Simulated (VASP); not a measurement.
# GdAg (Pm-3m) in VASP: notebook

Runs on GdAg. Level: PBEsol+D4. Tasks: single point.

Everything below comes from runs of VASP 6.6.1. Logs are shortened: lines on timing, memory, paths and dates and some standing lists are left out, and cuts for length are marked.

### 1 The cell of the first run

It takes space group Pm-3m (No. 221, cubic). The conventional cell has a = 3.685 Å, b = 3.685 Å, c = 3.685 Å, α = 90.00°, β = 90.00°, γ = 90.00°. Gd (site symmetry m-3m) has 8 Ag at 3.19 Å and 6 Gd at 3.69 Å within 4.2 Å. Ag (site symmetry m-3m) has 8 Gd at 3.19 Å and 6 Ag at 3.69 Å within 4.2 Å.

### 2 Single point, PBEsol+D4, collinear spin, ferromagnetic start

File INCAR:

```
PREC     = Accurate       # precision mode
ENCUT    = 520            # plane-wave cutoff, eV
EDIFF    = 1E-7           # SCF threshold, eV
ISMEAR   = -1             # smearing method
SIGMA    = 0.1            # smearing width, eV
LREAL    = F              # projectors in reciprocal space
LASPH    = T              # aspherical terms in the spheres
NELM     = 150            # most SCF steps
ALGO     = Normal         # electronic algorithm
ISIF     = 2              # what is computed and relaxed
LWAVE    = F              # write WAVECAR
LCHARG   = F              # write CHGCAR
ISPIN    = 2              # spin polarisation
MAGMOM   = 4.9 0          # initial moments
LORBIT   = 11             # projections on sites
LMAXMIX  = 6              # l up to which the mixer works
GGA      = PS             # functional
IVDW     = 13             # dispersion correction
NBANDS   = 26             # bands
```

File KPOINTS:

```
Automatic mesh
0
Gamma
  8 8 8
```

File POSCAR:

```
GdAg
1.0
    3.6851866805      0.0000000000      0.0000000000
    0.0000000000      3.6851866805      0.0000000000
    0.0000000000      0.0000000000      3.6851866805
Gd Ag
1 1
Direct
    0.5000000000      0.5000000000      0.5000000000
    0.0000000000      0.0000000000      0.0000000000
```

Potentials or basis: VASP PAW PBE potentials, release 64 (Gd, Ag).

On the command line:

```bash
cat potpaw_PBE.64/Gd/POTCAR potpaw_PBE.64/Ag/POTCAR > POTCAR
mpirun -np 1 vasp_std > vasp.out
```

OUTCAR:

```text
PREC = Accurate
   ENCUT = 520
   EDIFF = 1E-7
   ISMEAR = -1
   LREAL = F
   LASPH = T
   NELM = 150
   ISIF = 2
   ISPIN = 2
   LORBIT = 11
   GGA = PS
   IVDW = 13

 ion  position               nearest neighbor table
   1  0.500  0.500  0.500-   2 3.19   2 3.19   2 3.19   2 3.19   2 3.19   2 3.19   2 3.19   2 3.19

   2  0.000  0.000  0.000-   1 3.19   1 3.19   1 3.19   1 3.19   1 3.19   1 3.19   1 3.19   1 3.19

  LATTYP: Found a simple cubic cell.
 ALAT       =     3.6851866805

  Lattice vectors:

 A1 = (   3.6851866805,   0.0000000000,   0.0000000000)
 A2 = (   0.0000000000,   3.6851866805,   0.0000000000)
 A3 = (   0.0000000000,   0.0000000000,   3.6851866805)

Analysis of symmetry for initial positions (statically):
=====================================================================
 Subroutine PRICEL returns:
 Original cell was already a primitive cell.

 Routine SETGRP: Setting up the symmetry group for a
 simple cubic supercell.

 Subroutine GETGRP returns: Found 48 space group operations
 (whereof 48 operations were pure point group operations)
 out of a pool of 48 trial point group operations.

The static configuration has the point symmetry O_h .

Analysis of symmetry for dynamics (positions and initial velocities):
=====================================================================
 Subroutine PRICEL returns:
 Original cell was already a primitive cell.

 Routine SETGRP: Setting up the symmetry group for a
 simple cubic supercell.

 Subroutine GETGRP returns: Found 48 space group operations
 (whereof 48 operations were pure point group operations)
 out of a pool of 48 trial point group operations.

The dynamic configuration has the point symmetry O_h .

Analysis of structural, dynamic, and magnetic symmetry:
=====================================================================
 Subroutine PRICEL returns:
 Original cell was already a primitive cell.

 Routine SETGRP: Setting up the symmetry group for a
 simple cubic supercell.

 Subroutine GETGRP returns: Found 48 space group operations
 (whereof 48 operations were pure point group operations)
 out of a pool of 48 trial point group operations.

The overall configuration has the point symmetry O_h .

 Subroutine INISYM returns: Found 48 space group operations
 (whereof 48 operations are pure point group operations),
 and found     1 'primitive' translations

----------------------------------------------------------------------------------------

                                     Primitive cell

  volume of cell :      50.0470

  direct lattice vectors                    reciprocal lattice vectors
     3.685186681  0.000000000  0.000000000     0.271356674  0.000000000  0.000000000
     0.000000000  3.685186681  0.000000000     0.000000000  0.271356674  0.000000000
     0.000000000  0.000000000  3.685186681     0.000000000  0.000000000  0.271356674

  length of vectors
     3.685186681  3.685186681  3.685186681     0.271356674  0.271356674  0.271356674

  position of ions in fractional coordinates (direct lattice)
     0.500000000  0.500000000  0.500000000
     0.000000000  0.000000000  0.000000000

  ion indices of the primitive-cell ions
   primitive index   ion index
                 1           1
                 2           2

----------------------------------------------------------------------------------------

 KPOINTS: Automatic mesh

Automatic generation of k-mesh.
 Grid dimensions read from file:
 generate k-points for:    8    8    8

 Generating k-lattice:

  Cartesian coordinates                     Fractional coordinates (reciprocal lattice)
     0.033919584  0.000000000  0.000000000     0.125000000  0.000000000  0.000000000
     0.000000000  0.033919584  0.000000000     0.000000000  0.125000000  0.000000000
     0.000000000  0.000000000  0.033919584     0.000000000  0.000000000  0.125000000

  Length of vectors
     0.033919584  0.033919584  0.033919584

  Shift w.r.t. Gamma in fractional coordinates (k-lattice)
     0.000000000  0.000000000  0.000000000

 Subroutine IBZKPT returns following result:
 ===========================================

 Found     35 irreducible k-points:

 Following reciprocal coordinates:
            Coordinates               Weight
  0.000000  0.000000  0.000000      1.000000
  0.125000  0.000000  0.000000      6.000000
  0.250000  0.000000  0.000000      6.000000
  0.375000  0.000000  0.000000      6.000000
  0.500000  0.000000  0.000000      3.000000
  0.125000  0.125000  0.000000     12.000000
[... 16 lines left out ...]
  0.375000  0.375000  0.125000     24.000000
  0.500000  0.375000  0.125000     24.000000
 [... further k-points ...]
   k-points           NKPTS =     35   k-points in BZ     NKDIM =     35   number of bands    NBANDS=     26
   number of dos      NEDOS =    301   number of ions     NIONS =      2
   total plane-waves  NPLWV =  21952
   dimension x,y,z NGX =    28 NGY =   28 NGZ =   28
   dimension x,y,z NGXF=    56 NGYF=   56 NGZF=   56
   ions per type =               1   1
   NGX,Y,Z   is equivalent  to a cutoff of  12.63, 12.63, 12.63 a.u.
   NGXF,Y,Z  is equivalent  to a cutoff of  25.26, 25.26, 25.26 a.u.
 SYSTEM =  unknown system
   PREC   = accura    normal or accurate (medium, high low for compatibility)
   ISTART =      0    job   : 0-new  1-cont  2-samecut
   ICHARG =      2    charge: 1-file 2-atom 10-const
   ISPIN  =      2    spin polarized calculation?
   LNONCOLLINEAR =      F non collinear calculations
   LSORBIT =      F    spin-orbit coupling
   LASPH  =      T    aspherical Exc in radial PAW
   ENCUT  =  520.0 eV  38.22 Ry    6.18 a.u.   6.85  6.85  6.85*2*pi/ulx,y,z
   NELM   =    150;   NELMIN=  2; NELMDL= -5     # of ELM steps
   EDIFF  = 0.1E-06   stopping-criterion for ELM
   LREAL  =      F    real-space projection
   EDIFFG = 0.1E-05   stopping-criterion for IOM
   NSW    =      0    number of steps for IOM
   IBRION =     -1    ionic relax: 0-MD 1-quasi-New 2-CG
   NFREE  =      0    steps in history (QN), initial steepest desc. (CG)
   ISIF   =      2    stress and relaxation
   ISYM   =      2    0-nonsym 1-usesym 2-fastsym
   POTIM  = 0.5000    time-step for ionic-motion
   TEBEG  =    0.0;   TEEND  =   0.0 temperature during run
   PSTRESS=    0.0 pullay stress
   NELECT =      29.0000    total number of electrons
   NUPDOWN=      -1.0000    fix difference up-down
   EMIN   =  10.00;   EMAX   =-10.00  energy-range for DOS
   EFERMI =   0.00;   METHOD = LEGACY
   ISMEAR =    -1;   SIGMA  =   0.10  broadening in eV -4-tet -1-fermi 0-gaus
   EFERMI_NEDOS =   21; number of points for ismear=-14 and -15
   IALGO  =     38    algorithm
   IMIX   =      4    mixing-type and parameters
     AMIX     =   0.40;   BMIX     =  1.00
     AMIX_MAG =   1.60;   BMIX_MAG =  1.00
  volume/ion in A,a.u.               =      25.02       168.87
  Fermi-wavevector in a.u.,A,eV,Ry     =   1.364839  2.579171 25.344725  1.862785
  Thomas-Fermi vector in A             =   2.491120
   LORBIT       =     11    0 simple, 1 ext, 2 COOP (PROOUT), +10 PAW based schemes
   GGA     = PS    functional components
   LHFCALC =     F    Hartree Fock is set to
   AEXX    =    0.0000 exact exchange contribution
   IVDW    =    13    specifies the selected vdW correction
   LEPSILON=     F    determine dielectric tensor
   LRPA    =     F    only Hartree local field effects (RPA)
 spin polarized calculation
  energy-cutoff  :      520.00
  volume of cell :       50.05
 maximum number of plane-waves:      1376
 NGX is ok and might be reduce to    28
   NGX = 13   NGY = 13   NGZ = 13

 number of electron      29.0000013 magnetization       7.1137924

 Free energy of the ion-electron system (eV)
  ---------------------------------------------------
  ext. energy  EPLUGINS =         0.00000000
  ---------------------------------------------------
  free energy    TOTEN  =       -15.95242983 eV

  energy without entropy =      -15.86894086  energy(sigma->0) =      -15.91068534

 E-fermi :   4.8677     XC(G=0): -10.9240

 val. band max:        4.8525499445   @ k =   0.2500   0.1250   0.0000
 cond. band min:       4.8703545044   @ k =   0.5000   0.5000   0.5000
 fundamental gap:      0.0178045599
 Fermi energy:         4.8677377913

 spin component 1

 k-point     1 :       0.0000    0.0000    0.0000
  band No.  band energies     occupation
      1     -40.4473      1.00000
      2     -17.7165      1.00000
      3     -17.7165      1.00000
      4     -17.7165      1.00000
      5      -1.3782      1.00000
      6      -0.4718      1.00000
[... 18 lines left out ...]
     25      10.6753      0.00000
     26      15.2071      0.00000
[... 644 lines left out ...]
      4     -17.7106      1.00000
      5      -0.4179      1.00000
      6      -0.2295      1.00000
[... 18 lines left out ...]
     25      12.2973      0.00000
     26      14.7431      0.00000

 [... further k-points ...]

 spin component 2

 k-point     1 :       0.0000    0.0000    0.0000
  band No.  band energies     occupation
      1     -37.3455      1.00000
      2     -15.4636      1.00000
      3     -15.4636      1.00000
      4     -15.4636      1.00000
      5      -1.0841      1.00000
      6      -0.4200      1.00000
[... 18 lines left out ...]
     25      11.1226      0.00000
     26      15.8364      0.00000
[... 644 lines left out ...]
      4     -15.4543      1.00000
      5      -0.3318      1.00000
      6      -0.1536      1.00000
[... 18 lines left out ...]
     25      13.2291      0.00000
     26      15.4048      0.00000

 [... further k-points ...]

------------------------ aborting loop because EDIFF is reached ----------------------------------------

  DFT-D4 for vdW energy calculation

  Edisp (eV):   -0.45463

  FORCE on cell =-STRESS in cart. coord.  units (eV):
  Direction    XX          YY          ZZ          XY          YZ          ZX
  --------------------------------------------------------------------------------------
  -------------------------------------------------------------------------------------
  Total      -1.54483    -1.54483    -1.54483     0.00000     0.00000     0.00000
  in kB     -49.45533   -49.45533   -49.45533     0.00000     0.00000     0.00000
  external pressure =      -49.46 kB  Pullay stress =        0.00 kB

 VOLUME and BASIS-vectors are now :
 -----------------------------------------------------------------------------
  energy-cutoff  :      520.00
  volume of cell :       50.05
      direct lattice vectors                 reciprocal lattice vectors
     3.685186681  0.000000000  0.000000000     0.271356674  0.000000000  0.000000000
     0.000000000  3.685186681  0.000000000     0.000000000  0.271356674  0.000000000
     0.000000000  0.000000000  3.685186681     0.000000000  0.000000000  0.271356674

 POSITION                                       TOTAL-FORCE (eV/Angst)
 -----------------------------------------------------------------------------------
      1.84259      1.84259      1.84259         0.000000      0.000000      0.000000
      0.00000      0.00000      0.00000         0.000000      0.000000      0.000000
 -----------------------------------------------------------------------------------
    total drift:                                0.000000      0.000000      0.000000

  FREE ENERGIE OF THE ION-ELECTRON SYSTEM (eV)
  ---------------------------------------------------
  free  energy   TOTEN  =       -16.4070566117 eV

  energy  without entropy=      -16.3235676498  energy(sigma->0) =      -16.36531213

 total charge

# of ion       s       p       d       f       tot
--------------------------------------------------
    1        2.054   5.576   0.468   7.054  15.152
    2        0.554   0.284   9.049   0.000   9.887
--------------------------------------------------
tot          2.608   5.860   9.517   7.054  25.039

 magnetization (x)

# of ion       s       p       d       f       tot
--------------------------------------------------
    1        0.004  -0.066   0.103   6.746   6.786
    2       -0.014   0.011   0.003   0.000   0.001
--------------------------------------------------
tot         -0.010  -0.055   0.106   6.746   6.787
```

Wall time 4 min (1 thread of Oxide Virtual Turin-like, shared host); peak memory 0.2 GiB.

Results:

```yaml
Free_energy: -16.4071 eV
Pressure: -4.9 GPa
Net_moment: 7.11 μB per cell
Site_moments: Gd +6.79; Ag +0.00 μB
Valence_electrons_inside_the_program's_atomic_spheres: Gd 15.15; Ag 9.89
Dispersion_energy_per_atom: -0.227 eV
```

Caveat: the cell stands under tension; the PAW data sets were made with another functional, which shifts forces and pressure a little; spin-orbit coupling is left out, which moves the levels of the heavy elements; semilocal functionals describe open f shells poorly, which spoils levels, moments and volumes. The state reached can hang on the start; a lower one may exist.

[end of part 1 of 2]
